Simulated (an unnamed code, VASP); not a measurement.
# BeSe: VASP beside the unnamed code, part 2 of 2

Aim: how closely do two programs agree when they are given the same cell, functional and k mesh? The cell is taken from a series of VASP runs on this material, whose earlier steps may have relaxed, scaled or displaced it; both programs get it as it stands.

VASP 6.6.1 and the unnamed code.

So far. Step 4 (Side by side): The walks stopped with 0.00 GPa left in the unnamed code and 0.01 GPa in VASP; each walk ends within a tolerance, so the volume difference is uncertain by about these residues over the bulk modulus, most in soft cells.

**6. VASP: band structure, HSE06, spin-orbit coupling**

Level of this step: HSE06, spin-orbit coupling; plane waves and PAW (Se, Be) (VASP).

The same cell, functional, mesh and smearing now go to VASP, with its own data sets and cutoff.

The run reads the wave functions of an earlier VASP run, which isn't shown here.

INCAR

```
SYSTEM = BeSe
PREC = Accurate
ENCUT = 350
EDIFF = 1E-06
NELM = 100
ISMEAR = 0
SIGMA = 0.03
LREAL = .FALSE.
ALGO = Normal
LHFCALC = .TRUE.
AEXX = 0.25
GGA = PE
HFSCREEN = 0.2
LASPH = .TRUE.
LNONCOLLINEAR = .TRUE.
MAGMOM = 0 0 0 0 0 0
NBANDS = 20
GGA_COMPAT = .FALSE.
LSORBIT = .TRUE.
PRECFOCK = Fast
LORBIT = 11
LWAVE = .FALSE.
LCHARG = .FALSE.
KPAR = 4
```

POSCAR

```
BeSe
1.0
    0.0000000000      2.5350000000      2.5350000000
    2.5350000000      0.0000000000      2.5350000000
    2.5350000000      2.5350000000      0.0000000000
Se Be
1 1
Direct
    0.7500000000      0.7500000000      0.7500000000
    0.0000000000      0.0000000000      0.0000000000
```

KPOINTS

```
Automatic mesh
0
Gamma
5 5 5
0 0 0
```

KPOINTS_OPT

```
Line mode
10
Line-mode
Reciprocal
  0.00000000   0.00000000   0.00000000 GAMMA
  0.50000000   0.00000000   0.50000000 X

  0.50000000   0.00000000   0.50000000 X
  0.50000000   0.25000000   0.75000000 W

  0.50000000   0.25000000   0.75000000 W
  0.37500000   0.37500000   0.75000000 K

  0.37500000   0.37500000   0.75000000 K
  0.00000000   0.00000000   0.00000000 GAMMA

  0.00000000   0.00000000   0.00000000 GAMMA
  0.50000000   0.50000000   0.50000000 L

  0.50000000   0.50000000   0.50000000 L
  0.62500000   0.25000000   0.62500000 U

  0.62500000   0.25000000   0.62500000 U
  0.50000000   0.25000000   0.75000000 W

  0.50000000   0.25000000   0.75000000 W
  0.50000000   0.50000000   0.50000000 L

  0.50000000   0.50000000   0.50000000 L
  0.37500000   0.37500000   0.75000000 K

  0.62500000   0.25000000   0.62500000 U
  0.50000000   0.00000000   0.50000000 X
```

PAW data sets: Se and Be (PBE family, release 64).

Command:

```sh
> mpirun -np 4 vasp_ncl
```

Numbers of over 12 decimals in the logs are rounded to 6 here.

What it wrote:

```text
[banner, memory and clock lines left out]
running    4 mpi-ranks, on    1 nodes
[...]
LDA part: xc-table for (Slater+PW92), standard interpolation
 found WAVECAR, reading the header
 POSCAR, INCAR and KPOINTS ok, starting setup
[...]
reading WAVECAR
 the WAVECAR file was read successfully
 initial charge from wavefunction
 entering main loop
       N       E                     dE             d eps       ncg     rms          rms(c)
DAV:   1    -0.101256656250E+02   -0.10126E+02   -0.42885E-01   600   0.557E+00    0.208E+00
DAV:   2    -0.101293833896E+02   -0.37178E-02   -0.83082E-03   616   0.633E-01    0.141E+00
DAV:   3    -0.101286103257E+02    0.77306E-03   -0.26431E-04   704   0.140E-01    0.802E-01
DAV:   4    -0.101283307155E+02    0.27961E-03   -0.80924E-05   640   0.783E-02    0.450E-01
DAV:   5    -0.101282430323E+02    0.87683E-04   -0.29476E-05   728   0.452E-02    0.251E-01
DAV:   6    -0.101282156596E+02    0.27373E-04   -0.10163E-05   700   0.264E-02    0.138E-01
DAV:   7    -0.101282081991E+02    0.74605E-05   -0.37828E-06   700   0.157E-02    0.756E-02
DAV:   8    -0.101282064364E+02    0.17627E-05   -0.14737E-06   688   0.982E-03    0.409E-02
DAV:   9    -0.101282063617E+02    0.74690E-07   -0.54334E-07   500   0.602E-03
   1 F= -.10128206E+02 E0= -.10128206E+02  d E =-.826733E-25  mag=     0.0000     0.0000     0.0000
 Start KPOINTS_OPT (optional k-point list driver)
k-point batch [1-14\100]
       N       E                     dE             ncg
DAV:   1     0.204881582427E+03   -0.20522E+04      560
DAV:   2    -0.230378648758E+03   -0.43526E+03      744
DAV:   3    -0.264100641556E+03   -0.33722E+02      776
DAV:   4    -0.264508655829E+03   -0.40801E+00      732
DAV:   5    -0.264511088595E+03   -0.24328E-02      736
DAV:   6    -0.264511102455E+03   -0.13860E-04      736
DAV:   7    -0.264511102576E+03   -0.12077E-06      596
[...]
k-point batch [99-100\100]
       N       E                     dE             ncg
DAV:   1     0.315308350679E+04   -0.50513E+03       80
DAV:   2     0.310273521758E+04   -0.50348E+02      100
DAV:   3     0.309995155256E+04   -0.27837E+01      128
DAV:   4     0.309991656682E+04   -0.34986E-01      112
DAV:   5     0.309991641387E+04   -0.15296E-03      112
DAV:   6     0.309991641317E+04   -0.69128E-06      112
```

Hardware: 4 MPI ranks of AMD EPYC 7R43 (Zen 3), shared host.

From OUTCAR (step 6):

```text
 POSITION                                       TOTAL-FORCE (eV/Angst)
 -----------------------------------------------------------------------------------
      3.80250      3.80250      3.80250        -0.000000     -0.000000      0.000000
      0.00000      0.00000      0.00000         0.000000      0.000000     -0.000000
 -----------------------------------------------------------------------------------
    total drift:                               -0.000002     -0.000001     -0.000002

  FREE ENERGIE OF THE ION-ELECTRON SYSTEM (eV)
  ---------------------------------------------------
  free  energy   TOTEN  =       -10.1282063617 eV

  energy  without entropy=      -10.1282063617  energy(sigma->0) =      -10.12820636

 magnetization (x)
# of ion       s       p       d       tot
------------------------------------------
    1        0.000   0.000   0.000   0.000
    2        0.000   0.000   0.000   0.000
--------------------------------------------------
tot          0.000   0.000   0.000   0.000

 magnetization (y)
# of ion       s       p       d       tot
------------------------------------------
    1        0.000   0.000  -0.000  -0.000
    2       -0.000   0.000   0.000  -0.000
--------------------------------------------------
tot         -0.000   0.000  -0.000  -0.000

 magnetization (z)
# of ion       s       p       d       tot
------------------------------------------
    1        0.000  -0.000   0.000   0.000
    2        0.000  -0.000   0.000  -0.000
--------------------------------------------------
tot          0.000  -0.000   0.000  -0.000

[... 3 further parts left out ...]
[key lines of the parts left out:]
E-fermi :   3.5410
```

**7. Side by side**

What differs besides the data sets and the points named for the pairs above, as far as they apply: spin-orbit coupling enters by fully relativistic files in the unnamed code and inside the spheres in VASP; exact exchange at q = 0 is treated differently, which shows on coarse meshes; VASP keeps PBE cores, the unnamed code makes them for the functional; the data sets hold 18 valence electrons in the unnamed code (fully relativistic PAW (standard-fr) files) and 8 in VASP; the cutoff is 420 eV in the unnamed code and 350 eV in VASP; VASP takes a coarser grid for exact exchange (PRECFOCK = Fast). Total energies have different zeros and are not compared.

The two programs side by side:

| quantity | unnamed code | VASP | difference |
| --- | --- | --- | --- |
| gap over the path points (eV) | 3.231 | 3.240 | -0.009 |

Levels at points of the path, from each program's valence-band top (eV; 6 filled, then empty):

```
k (reciprocal lattice)                                                              unnamed                                                                 VASP
     0.000 0.000 0.000        -0.47 -0.47 0.00 0.00 0.00 0.00 5.68 5.68 5.92 5.92 5.95 5.95        -0.47 -0.47 0.00 0.00 0.00 0.00 5.68 5.68 5.92 5.92 5.95 5.95
     0.500 0.000 0.500  -6.02 -6.02 -3.32 -3.32 -3.11 -3.11 3.23 3.23 4.95 4.95 13.47 13.47  -6.01 -6.01 -3.31 -3.31 -3.10 -3.10 3.24 3.24 4.96 4.96 13.45 13.45
     0.500 0.222 0.722    -5.36 -5.22 -4.57 -4.39 -3.90 -3.89 6.68 6.68 8.00 8.02 8.80 8.80    -5.35 -5.21 -4.55 -4.38 -3.89 -3.88 6.68 6.68 8.00 8.02 8.80 8.80
     0.403 0.347 0.750  -5.55 -5.45 -4.82 -4.70 -2.84 -2.83 4.69 4.70 7.86 7.90 10.71 10.76  -5.54 -5.44 -4.81 -4.68 -2.84 -2.82 4.69 4.71 7.86 7.90 10.70 10.75
     0.125 0.125 0.250    -2.79 -2.77 -1.54 -1.50 -0.42 -0.41 6.10 6.10 6.51 6.51 6.94 6.95    -2.79 -2.76 -1.53 -1.50 -0.41 -0.41 6.10 6.10 6.51 6.51 6.94 6.95
     0.278 0.278 0.278    -4.51 -4.51 -1.11 -1.11 -0.83 -0.83 5.51 5.51 6.97 6.97 7.01 7.01    -4.50 -4.50 -1.10 -1.10 -0.83 -0.83 5.51 5.51 6.97 6.97 7.00 7.01
     0.556 0.389 0.556    -6.40 -6.39 -2.89 -2.86 -1.85 -1.84 5.64 5.65 7.64 7.64 8.15 8.15    -6.39 -6.38 -2.88 -2.85 -1.84 -1.84 5.64 5.65 7.64 7.64 8.15 8.15
     0.583 0.250 0.667  -5.53 -5.42 -4.79 -4.67 -3.00 -2.98 4.95 4.97 7.89 7.93 10.33 10.38  -5.52 -5.41 -4.78 -4.66 -2.99 -2.97 4.95 4.97 7.89 7.93 10.33 10.37
     0.500 0.306 0.694    -5.52 -5.43 -4.55 -4.43 -3.35 -3.30 6.72 6.75 7.54 7.56 9.47 9.50    -5.51 -5.42 -4.54 -4.42 -3.34 -3.29 6.72 6.76 7.54 7.56 9.46 9.50
     0.486 0.486 0.528    -6.72 -6.72 -1.61 -1.60 -1.33 -1.33 5.49 5.49 6.87 6.88 7.01 7.01    -6.71 -6.70 -1.60 -1.60 -1.33 -1.33 5.49 5.50 6.87 6.88 7.01 7.01
```

Among the levels compared at these points, filled levels agree within 13 meV and empty ones within 18 meV.

**8. Results**

```json
{
  "difference in volume (relaxation of cell and atoms, LDA)": "-0.32 %",
  "difference in gap over the path points (band structure, HSE06, spin-orbit coupling)": "-0.0094 eV"
}
```

In words: The difference in volume is -0.32 % (relaxation of cell and atoms, LDA), within the 1.2 % picked in this series as the mark of a large difference, as far as the stopping tolerances let one tell. Such differences can come from data sets, numerical settings and the points named under the comparisons, not from the functional's error against experiment.

[Lines on the potential files, build, host, timing and source positions are cut from VASP's logs without a mark.]

[Logs are printed without paths, hosts, clocks, repeated set-up lines and the standing remarks that a program may print on its own settings, such as how far it seeks lower states.]

[Hosts, paths, dates, database ids (printed as entryN), source tags and the programs' standing remarks are cut or masked in the printed files.]
